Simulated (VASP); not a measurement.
# Lattice of SrCo2P2 across functionals, part 2 of 3

Aim: relax SrCo2P2 at several levels and hold each cell against experiment. The start is a cell from a database of measured crystal structures.

VASP 6.6.1, plane waves and PAW; the level of theory is named at each step.

So far. Step 2 (Relaxation with PBEsol): It ends with a largest force of 0.007 eV/Å and a pressure of 0.02 GPa. The volume lies -5.2 % from that of the database's start, which holds the thermal and zero-point expansion of its experiment. The conventional cell has a = 3.707 and c = 11.534 Å. The largest moment is 0.22 μB.

## Step 3: Relaxation with LDA

This step: LDA, spin-polarised from a ferromagnetic start; plane waves and PAW (Sr_sv, Co, P) (VASP 6.6.1).

LDA, the lowest rung, knows the local density alone.

The input, INCAR:

```
SYSTEM = SrCo2P2
PREC = Accurate
ENCUT = 520
EDIFF = 1E-06
NELM = 100
ISMEAR = -1
SIGMA = 0.05
LREAL = .FALSE.
ALGO = Normal
GGA = CA
NBANDS = 30
ISPIN = 2
MAGMOM = 0 2 2 0 0
LASPH = .TRUE.
LMAXMIX = 4
LORBIT = 11
LWAVE = .FALSE.
LCHARG = .FALSE.
KPAR = 2
IBRION = 2
NSW = 60
ISIF = 3
EDIFFG = -0.01
```

The input, POSCAR:

```
SrCo2P2
1.0
    0.0000000000     -3.7940000000      0.0000000000
   -3.7940000000      0.0000000000      0.0000000000
    1.8970000000     -1.8970000000     -5.8050000000
Sr Co P
1 2 2
Direct
    0.0000000000      0.0000000000      0.0000000000
    0.7500000000      0.7500000000      0.5000000000
    0.2500000000      0.2500000000      0.5000000000
    0.3525000000      0.6475000000      0.2950000000
    0.6475000000      0.3525000000      0.7050000000
```

The input, KPOINTS:

```
Automatic mesh
0
Gamma
7 7 7
0 0 0
```

The projector-augmented-wave data sets are Sr_sv, Co and P (PBE family, release 64).

Run with:

```
mpirun -np 2 vasp_std
```

Output:

```text
[banner, memory and clock lines left out]
running    2 mpi-ranks, on    1 nodes
 distrk:  each k-point on    1 cores,    2 groups
 distr:  one band on    1 cores,    1 groups

 POSCAR found type information on POSCAR SrCoP
 POSCAR found :  3 types and       5 ions
 [... a notice as in an earlier step ...]

 LDA part: xc-table for (Slater(with rela. corr.)+CA(PZ))
 , standard interpolation
 POSCAR, INCAR and KPOINTS ok, starting setup
 FFT: planning ... GRIDC
 FFT: planning ... GRID_SOFT
 FFT: planning ... GRID
 WAVECAR not read
 entering main loop
       N       E                     dE             d eps       ncg     rms          rms(c)
DAV:   1     0.272213796481E+03    0.27221E+03   -0.16793E+04  4800   0.134E+03
DAV:   2    -0.148922643790E+02   -0.28711E+03   -0.27148E+03  4890   0.310E+02
DAV:   3    -0.375658230252E+02   -0.22674E+02   -0.21905E+02  5888   0.971E+01
DAV:   4    -0.385920092898E+02   -0.10262E+01   -0.10183E+01  7824   0.185E+01
DAV:   5    -0.386219470896E+02   -0.29938E-01   -0.29916E-01  6526   0.257E+00    0.316E+01
DAV:   6    -0.531421743297E+02   -0.14520E+02   -0.98103E+01  5778   0.126E+02    0.379E+01
DAV:   7    -0.346376336770E+02    0.18505E+02   -0.42365E+01  6040   0.961E+01    0.903E+00
DAV:   8    -0.351840041164E+02   -0.54637E+00   -0.55674E+00  7146   0.134E+01    0.835E+00
DAV:   9    -0.349506462314E+02    0.23336E+00   -0.74881E-01  7032   0.990E+00    0.313E+00
DAV:  10    -0.349481694586E+02    0.24768E-02   -0.70859E-02  7648   0.164E+00    0.182E+00
DAV:  11    -0.349483561696E+02   -0.18671E-03   -0.10415E-02  7136   0.959E-01    0.544E-01
DAV:  12    -0.349480790473E+02    0.27712E-03   -0.63621E-03  6336   0.972E-01    0.354E-01
DAV:  13    -0.349478531199E+02    0.22593E-03   -0.42630E-04  6784   0.219E-01    0.224E-01
DAV:  14    -0.349478821426E+02   -0.29023E-04   -0.14953E-04  6956   0.103E-01    0.180E-01
DAV:  15    -0.349479924017E+02   -0.11026E-03   -0.68156E-05  6890   0.632E-02    0.186E-01
DAV:  16    -0.349478632587E+02    0.12914E-03   -0.48595E-05  6066   0.676E-02    0.168E-01
DAV:  17    -0.349475912573E+02    0.27200E-03   -0.40143E-04  5880   0.187E-01    0.106E-01
DAV:  18    -0.349475092600E+02    0.81997E-04   -0.15572E-04  7268   0.996E-02    0.578E-02
DAV:  19    -0.349474875974E+02    0.21663E-04   -0.43502E-05  7054   0.526E-02    0.188E-02
DAV:  20    -0.349474841207E+02    0.34766E-05   -0.11151E-05  5514   0.282E-02    0.732E-03
DAV:  21    -0.349474838114E+02    0.30930E-06   -0.14031E-06  3182   0.926E-03
   1 F= -.34947484E+02 E0= -.34925417E+02  d E =-.349475E+02  mag=     0.0004
 curvature:   0.00 expect dE= 0.000E+00 dE for cont linesearch  0.000E+00
 trial: gam= 0.00000 g(F)=  0.754E-01 g(S)=  0.772E+00 ort = 0.000E+00 (trialstep = 0.100E+01)
 search vector abs. value=  0.847E+00
 bond charge predicted
       N       E                     dE             d eps       ncg     rms          rms(c)
DAV:   1    -0.446324846261E+02   -0.96850E+01   -0.13244E+02  5604   0.118E+02    0.361E+01
DAV:   2    -0.588984653376E+02   -0.14266E+02   -0.13333E+02  6034   0.166E+02    0.410E+01
DAV:   3    -0.346661803026E+02    0.24232E+02   -0.63469E+01  6010   0.122E+02    0.876E+00
DAV:   4    -0.350863160278E+02   -0.42014E+00   -0.92786E+00  5764   0.129E+01    0.550E+00
DAV:   5    -0.349191787552E+02    0.16714E+00   -0.55964E-01  8468   0.727E+00    0.370E+00
DAV:   6    -0.349176141171E+02    0.15646E-02   -0.13180E-01  8602   0.339E+00    0.249E+00
DAV:   7    -0.349005280717E+02    0.17086E-01   -0.11235E-01  8014   0.382E+00    0.125E+00
DAV:   8    -0.349010105549E+02   -0.48248E-03   -0.13817E-02  8882   0.116E+00    0.303E-01
DAV:   9    -0.349011715844E+02   -0.16103E-03   -0.13264E-03  6848   0.288E-01    0.190E-01
DAV:  10    -0.349011006087E+02    0.70976E-04   -0.18872E-04  8082   0.148E-01    0.645E-02
DAV:  11    -0.349010902481E+02    0.10361E-04   -0.34739E-05  7448   0.430E-02    0.291E-02
DAV:  12    -0.349010888442E+02    0.14039E-05   -0.52521E-06  6658   0.187E-02    0.148E-02
DAV:  13    -0.349010886406E+02    0.20360E-06   -0.57996E-07  3360   0.909E-03
   2 F= -.34901089E+02 E0= -.34882605E+02  d E =0.463952E-01  mag=     0.0001
[... from here on, the cycles between the ionic steps are left out ...]
   3 F= -.35170594E+02 E0= -.35150465E+02  d E =-.223110E+00  mag=     0.0006
   4 F= -.35170640E+02 E0= -.35150545E+02  d E =-.223157E+00  mag=     0.0021
   5 F= -.35174841E+02 E0= -.35155778E+02  d E =-.420107E-02  mag=     0.0047
   6 F= -.35177007E+02 E0= -.35159548E+02  d E =-.636698E-02  mag=     0.0026
   7 F= -.35177029E+02 E0= -.35159427E+02  d E =-.638881E-02  mag=     0.0020
   8 F= -.35177069E+02 E0= -.35159350E+02  d E =-.642821E-02  mag=     0.0016
   9 F= -.35177027E+02 E0= -.35159374E+02  d E =-.638691E-02  mag=     0.0013
  10 F= -.35177393E+02 E0= -.35159811E+02  d E =-.366012E-03  mag=     0.0009
  11 F= -.35177547E+02 E0= -.35160157E+02  d E =-.519592E-03  mag=     0.0004
  12 F= -.35177630E+02 E0= -.35160180E+02  d E =-.603145E-03  mag=     0.0002
  13 F= -.35177623E+02 E0= -.35160149E+02  d E =-.595508E-03  mag=     0.0002
  14 F= -.35177466E+02 E0= -.35160111E+02  d E =0.157136E-03  mag=     0.0001
 trial-energy change:    0.000157  1 .order    0.000114   -0.000188    0.000415
 step:   0.3420(harm=  0.4557)  dis= 0.00031  next Energy=   -35.177644 (dE=-0.214E-04)
 bond charge predicted
       N       E                     dE             d eps       ncg     rms          rms(c)
DAV:   1    -0.351786389346E+02   -0.11733E-02   -0.21722E-02  5768   0.134E+00    0.301E-01
DAV:   2    -0.351811110574E+02   -0.24721E-02   -0.17512E-02  6308   0.177E+00    0.520E-01
DAV:   3    -0.351777247813E+02    0.33863E-02   -0.91212E-03  6216   0.131E+00    0.853E-02
DAV:   4    -0.351776465327E+02    0.78249E-04   -0.58601E-04  6736   0.130E-01    0.699E-02
DAV:   5    -0.351776421465E+02    0.43862E-05   -0.24963E-05  6668   0.361E-02    0.541E-02
DAV:   6    -0.351776385800E+02    0.35665E-05   -0.83825E-06  8164   0.194E-02    0.133E-02
DAV:   7    -0.351776375482E+02    0.10318E-05   -0.31839E-06  4348   0.198E-02    0.587E-03
DAV:   8    -0.351776375537E+02   -0.55238E-08   -0.62092E-07  2662   0.598E-03
  15 F= -.35177638E+02 E0= -.35160187E+02  d E =-.147571E-04  mag=     0.0000
 curvature:  -0.32 expect dE=-0.644E-05 dE for cont linesearch -0.627E-06
 trial: gam= 0.00000 g(F)=  0.291E-06 g(S)=  0.199E-04 ort =-0.189E-04 (trialstep = 0.124E+01)
 search vector abs. value=  0.202E-04
 reached required accuracy - stopping structural energy minimisation
```

Run time: 19 min. Hardware: 2 MPI ranks of Intel Xeon Platinum 8488C (Sapphire Rapids), shared host; peak memory 0.59 GiB; 36 min of CPU time.

From OUTCAR (step 3):

```text
The static configuration has the point symmetry D_4h.

 Found     40 irreducible k-points:

   NELECT =      38.0000    total number of electrons

 E-fermi :   7.7281

 spin component 1
 k-point     1 :       0.0000    0.0000    0.0000
  band No.  band energies     occupation
    ...
     15       5.9871      1.00000
     16       6.6313      1.00000
     17       6.9507      1.00000
     18       6.9507      1.00000
     19       7.4175      0.99800
     20       8.3354      0.00001
     21      10.1495      0.00000
     22      10.1495      0.00000
     23      10.6297      0.00000
     24      11.5222      0.00000
    ...

 k-point     2 :       0.1429    0.0000    0.0000
  band No.  band energies     occupation
    ...
     15       6.0505      1.00000
     16       6.4964      1.00000
     17       6.6823      1.00000
     18       6.6908      1.00000
     19       7.7093      0.59269
     20       8.0830      0.00082
     21       9.8251      0.00000
     22      10.0667      0.00000
     23      10.3515      0.00000
     24      12.0083      0.00000
    ...

 k-point     3 :       0.2857    0.0000    0.0000
  band No.  band energies     occupation
    ...
     15       6.1070      1.00000
     16       6.1401      1.00000
     17       6.2014      1.00000
     18       6.4100      1.00000
     19       7.5947      0.93511
     20       8.2451      0.00003
     21       9.3281      0.00000
     22       9.6114      0.00000
     23      10.8447      0.00000
     24      11.8992      0.00000
    ...

 k-point     4 :       0.4286    0.0000   -0.0000
  band No.  band energies     occupation
    ...
     14       5.5642      1.00000
     15       5.6314      1.00000
     16       5.6943      1.00000
     17       5.9937      1.00000
     18       6.1983      1.00000
     19       7.8880      0.03925
     20       8.4979      0.00000
     21       8.8134      0.00000
     22       9.4243      0.00000
     23      10.7041      0.00000
    ...

  Total        0.0152447      0.0152447      0.0399335      0.0000000      0.0000000      0.0000000
  in kB        0.3162352      0.3162352      0.8283772      0.0000000      0.0000000      0.0000000
  external PRESSURE =       0.4869492 kB  Pullay stress =       0.0000000 kB

  energy-cutoff  :      520.00
  volume of cell :       77.24
      direct lattice vectors                 reciprocal lattice vectors
     0.000000000 -3.661937471  0.000000000     0.000000000 -0.273079485  0.086810350
    -3.661937471 -0.000000000  0.000000000    -0.273079485  0.000000000 -0.086810350
     1.830968735 -1.830968735 -5.759681863    -0.000000000  0.000000000 -0.173620701

 POSITION                                       TOTAL-FORCE (eV/Angst)
 -----------------------------------------------------------------------------------
     -0.00000     -0.00000     -0.00000        -0.000000      0.000000      0.000000
     -1.83097     -3.66194     -2.87984        -0.000000     -0.000000      0.000000
      0.00000     -1.83097     -2.87984         0.000000      0.000000      0.000000
     -1.83097     -1.83097     -1.70634        -0.000000      0.000000      0.001736
      0.00000     -3.66194     -4.05334        -0.000000      0.000000     -0.001736
 -----------------------------------------------------------------------------------
    total drift:                               -0.000000     -0.000000     -0.000000

  FREE ENERGIE OF THE ION-ELECTRON SYSTEM (eV)
  ---------------------------------------------------
  free  energy   TOTEN  =       -35.1776375537 eV

  energy  without entropy=      -35.1427355510  energy(sigma->0) =      -35.16018655

 total charge
# of ion       s       p       d       tot
------------------------------------------
    1        2.011   5.730   0.303   8.044
    2        0.478   0.635   7.550   8.663
    3        0.478   0.635   7.550   8.663
    4        1.027   1.487   0.000   2.514
    5        1.027   1.487   0.000   2.514
--------------------------------------------------
tot          5.021   9.974  15.403  30.398

 magnetization (x)
# of ion       s       p       d       tot
------------------------------------------
    1       -0.000   0.000   0.000   0.000
    2        0.000   0.000   0.000   0.000
    3        0.000   0.000   0.000   0.000
    4        0.000   0.000   0.000   0.000
    5        0.000   0.000   0.000   0.000
--------------------------------------------------
tot          0.000   0.000   0.000   0.000

[... 8 parts as in an earlier step ...]

[... 9 further parts left out ...]
```

The moments of the start collapse, so the state is non-magnetic; other starts or orders were not tried. The PAW data sets were made with PBE, though LDA sets exist; this is a small mismatch.

The steps of the relaxation:

| step | energy less that of the first step (eV) | largest force (eV/Å) | pressure (GPa) | volume (Å³) |
| --- | --- | --- | --- | --- |
| 1 | 0.0000 | 0.8839 | -9.80 | 83.56 |
| 2 | 0.0464 | 1.6204 | 14.23 | 71.79 |
| 3 | -0.2231 | 0.1532 | -0.25 | 77.58 |
| 4 | -0.2232 | 0.1776 | -0.05 | 77.47 |
| 5 | -0.2274 | 0.0916 | -0.01 | 77.29 |
| 6 | -0.2295 | 0.0508 | 0.08 | 77.00 |
| 7 | -0.2295 | 0.0393 | 0.18 | 77.03 |
| 8 | -0.2296 | 0.0288 | 0.17 | 77.05 |
| 9 | -0.2295 | 0.0331 | 0.09 | 77.04 |
| 10 | -0.2299 | 0.0235 | 0.09 | 77.14 |
| 11 | -0.2301 | 0.0045 | -0.17 | 77.40 |
| 12 | -0.2301 | 0.0052 | -0.16 | 77.31 |
| 13 | -0.2301 | 0.0085 | -0.13 | 77.27 |
| 14 | -0.2300 | 0.0371 | 0.29 | 77.11 |
| 15 | -0.2302 | 0.0017 | 0.05 | 77.24 |

| conventional cell, symmetrised | before | after | change |
| --- | --- | --- | --- |
| a (Å) | 3.794 | 3.662 | -3.5 % |
| b (Å) | 3.794 | 3.662 | -3.5 % |
| c (Å) | 11.610 | 11.519 | -0.8 % |
| volume (Å³/atom) | 16.71 | 15.45 | -7.6 % |

The relaxed structure:

```cif
data_structure
_symmetry_space_group_name_H-M 'P 1'
_symmetry_Int_Tables_number 1
_cell_length_a 3.6619
_cell_length_b 3.6619
_cell_length_c 6.3150
_cell_angle_alpha 106.854
_cell_angle_beta 73.146
_cell_angle_gamma 90.000
_cell_volume 77.24
loop_
_atom_site_label
_atom_site_type_symbol
_atom_site_fract_x
_atom_site_fract_y
_atom_site_fract_z
_atom_site_occupancy
Sr1 Sr 0.00000 0.00000 0.00000 1
Co2 Co 0.75000 0.75000 0.50000 1
Co3 Co 0.25000 0.25000 0.50000 1
P4 P 0.35187 0.64813 0.29626 1
P5 P 0.64813 0.35187 0.70374 1
```

This step gave:

| Property | Result |
| --- | --- |
| free energy (TOTEN) | -35.18 eV |
| energy at zero smearing | -35.16 eV |
| Fermi energy | 7.728 eV |
| pressure | 0.04869 GPa |
| SCF cycles over all ionic steps | 130 |

The spin moment in the PAW sphere vanishes on all atoms.

It ends at 15.45 Å³/atom, -7.6 % from the start, with 0.05 GPa left. The conventional cell has a = 3.662 and c = 11.519 Å. The moments are lost on the way, which shrinks a magnet's cell; a magnetic solution may have been missed.

## Step 4: Relaxation with PBE

This step: PBE, spin-polarised from a ferromagnetic start; plane waves and PAW (Sr_sv, Co, P) (VASP 6.6.1).

PBE, the usual starting point, adds the gradient of the density.

Changes to INCAR since step 3:

```diff
@@ -9,3 +9,3 @@
 ALGO = Normal
-GGA = CA
+GGA = PE
 NBANDS = 30
```

POSCAR is that of step 3.

KPOINTS is that of step 3.

Run with:

```
mpirun -np 2 vasp_std
```

Output:

```text
[banner, memory and clock lines left out]
running    2 mpi-ranks, on    1 nodes
[...]
LDA part: xc-table for (Slater+PW92), standard interpolation
 POSCAR, INCAR and KPOINTS ok, starting setup
[...]
entering main loop
       N       E                     dE             d eps       ncg     rms          rms(c)
DAV:   1     0.276289784753E+03    0.27629E+03   -0.16820E+04  4800   0.134E+03
DAV:   2    -0.105175632818E+02   -0.28681E+03   -0.27114E+03  4890   0.311E+02
DAV:   3    -0.330615854994E+02   -0.22544E+02   -0.21786E+02  5896   0.968E+01
DAV:   4    -0.340727511752E+02   -0.10112E+01   -0.10037E+01  7814   0.183E+01
[...]
DAV:  15    -0.306839914086E+02   -0.38950E-04   -0.17710E-04  5718   0.726E-02    0.616E-02
DAV:  16    -0.306840001996E+02   -0.87910E-05   -0.25368E-05  6900   0.452E-02    0.207E-02
DAV:  17    -0.306840001723E+02    0.27266E-07   -0.46874E-06  6042   0.142E-02
   1 F= -.30684000E+02 E0= -.30669154E+02  d E =-.306840E+02  mag=     0.7247
[... from here on, the cycles between the ionic steps are left out ...]
   2 F= -.30694338E+02 E0= -.30680230E+02  d E =-.103382E-01  mag=     0.7553
   3 F= -.30705226E+02 E0= -.30690801E+02  d E =-.212261E-01  mag=     0.7409
   4 F= -.30710836E+02 E0= -.30696877E+02  d E =-.561003E-02  mag=     0.8058
   5 F= -.30713215E+02 E0= -.30700138E+02  d E =-.798852E-02  mag=     0.8793
   6 F= -.30712826E+02 E0= -.30699733E+02  d E =0.389138E-03  mag=     0.8842
   7 F= -.30713253E+02 E0= -.30700168E+02  d E =-.377917E-04  mag=     0.8808
   8 F= -.30713297E+02 E0= -.30700217E+02  d E =-.441715E-04  mag=     0.8815
   9 F= -.30713315E+02 E0= -.30700244E+02  d E =-.627443E-04  mag=     0.8825
  10 F= -.30713344E+02 E0= -.30700322E+02  d E =-.284749E-04  mag=     0.8854
  11 F= -.30712850E+02 E0= -.30700002E+02  d E =0.465638E-03  mag=     0.8927
  12 F= -.30713295E+02 E0= -.30700329E+02  d E =0.207120E-04  mag=     0.8874
  13 F= -.30713327E+02 E0= -.30700345E+02  d E =-.116894E-04  mag=     0.8863
  14 F= -.30713339E+02 E0= -.30700344E+02  d E =-.232157E-04  mag=     0.8860
  15 F= -.30713342E+02 E0= -.30700342E+02  d E =-.270885E-04  mag=     0.8857
  16 F= -.30713344E+02 E0= -.30700338E+02  d E =-.282999E-04  mag=     0.8855
[...]
reached required accuracy - stopping structural energy minimisation
```

Run time: 18 min. Hardware: 2 MPI ranks; peak memory 0.65 GiB.

From OUTCAR (step 4):

```text
  Total        0.0458899      0.0458899      0.0453285      0.0000000      0.0000000      0.0000000
  in kB        0.8839452      0.8839452      0.8731310      0.0000000      0.0000000      0.0000000
  external PRESSURE =       0.8803405 kB  Pullay stress =       0.0000000 kB

 POSITION                                       TOTAL-FORCE (eV/Angst)
 -----------------------------------------------------------------------------------
      0.00000     -0.00000     -0.00000        -0.000000      0.000000      0.000000
     -1.89490     -3.78980     -2.89561         0.000000      0.000000      0.000000
      0.00000     -1.89490     -2.89561        -0.000000      0.000000      0.000000
     -1.89490     -1.89490     -1.75208         0.000000     -0.000000      0.000099
      0.00000     -3.78980     -4.03913        -0.000000      0.000000     -0.000099
 -----------------------------------------------------------------------------------
    total drift:                                0.000000     -0.000000     -0.000000

  FREE ENERGIE OF THE ION-ELECTRON SYSTEM (eV)
  ---------------------------------------------------
  free  energy   TOTEN  =       -30.7133436471 eV

  energy  without entropy=      -30.6873327861  energy(sigma->0) =      -30.70033822

 magnetization (x)
# of ion       s       p       d       tot
------------------------------------------
    1        0.001   0.001   0.008   0.010
    2        0.007  -0.001   0.414   0.420
    3        0.007  -0.001   0.414   0.420
    4        0.001   0.005   0.000   0.005
    5        0.001   0.005   0.000   0.005
--------------------------------------------------
tot          0.016   0.009   0.836   0.861

[... 2 parts as in an earlier step ...]

[... 2 further parts left out ...]
[key lines of the parts left out:]
E-fermi :   7.2302
```

The steps of the relaxation:

| step | energy less that of the first step (eV) | largest force (eV/Å) | pressure (GPa) | volume (Å³) |
| --- | --- | --- | --- | --- |
| 1 | 0.0000 | 0.6022 | -2.15 | 83.56 |
| 2 | -0.0103 | 0.1097 | 2.77 | 80.87 |
| 3 | -0.0212 | 0.2005 | 0.78 | 81.98 |
| 4 | -0.0268 | 0.1046 | 0.53 | 82.51 |
| 5 | -0.0292 | 0.0326 | 0.24 | 83.25 |
| 6 | -0.0288 | 0.0385 | -0.45 | 83.58 |
| 7 | -0.0293 | 0.0142 | -0.04 | 83.34 |
| 8 | -0.0293 | 0.0033 | -0.05 | 83.32 |
| 9 | -0.0293 | 0.0130 | -0.06 | 83.29 |
| 10 | -0.0293 | 0.0005 | -0.15 | 83.18 |
| 11 | -0.0288 | 0.0374 | 0.43 | 82.87 |
| 12 | -0.0293 | 0.0101 | 0.15 | 83.09 |
| 13 | -0.0293 | 0.0049 | 0.17 | 83.14 |
| 14 | -0.0293 | 0.0021 | 0.13 | 83.16 |
| 15 | -0.0293 | 0.0007 | 0.14 | 83.17 |
| 16 | -0.0293 | 0.0001 | 0.09 | 83.18 |

| conventional cell, symmetrised | before | after | change |
| --- | --- | --- | --- |
| a (Å) | 3.794 | 3.790 | -0.1 % |
| b (Å) | 3.794 | 3.790 | -0.1 % |
| c (Å) | 11.610 | 11.582 | -0.2 % |
| volume (Å³/atom) | 16.71 | 16.64 | -0.5 % |

The atoms that moved most (Å, as changes of fractional coordinates times the final cell):

| atom | dx | dy | dz | length |
| --- | --- | --- | --- | --- |
| P5 | 0.000 | 0.000 | 0.044 | 0.044 |
| P4 | 0.000 | 0.000 | -0.044 | 0.044 |

The relaxed structure:

```xyz
5
Lattice="0.0000 -3.7898 0.0000 -3.7898 0.0000 0.0000 1.8949 -1.8949 -5.7912" Properties=species:S:1:pos:R:3 pbc="T T T"
Sr    0.0000    0.0000    0.0000
Co   -1.8949   -3.7898   -2.8956
Co    0.0000   -1.8949   -2.8956
P    -1.8949   -1.8949   -1.7521
P     0.0000   -3.7898   -4.0391
```

It ends at 16.64 Å³/atom, -0.5 % from the start, with 0.09 GPa left. The conventional cell has a = 3.790 and c = 11.582 Å. The largest moment is 0.42 μB.

[end of part 2 of 3]

[Lines on the potential files, build, host, timing and source positions are cut from VASP's logs without a mark.]

[Logs are printed without paths, hosts, clocks, repeated set-up lines and the standing remarks that a program may print on its own settings, such as how far it seeks lower states.]

[Hosts, paths, dates, database ids (printed as entryN), source tags and the programs' standing remarks are cut or masked in the printed files.]

[A measured line is paired with the nearest computed mode of its activity, which favours agreement.]

[In band tables of VASP the shares of atoms and orbitals are scaled to a sum of 1 inside the atoms' spheres.]
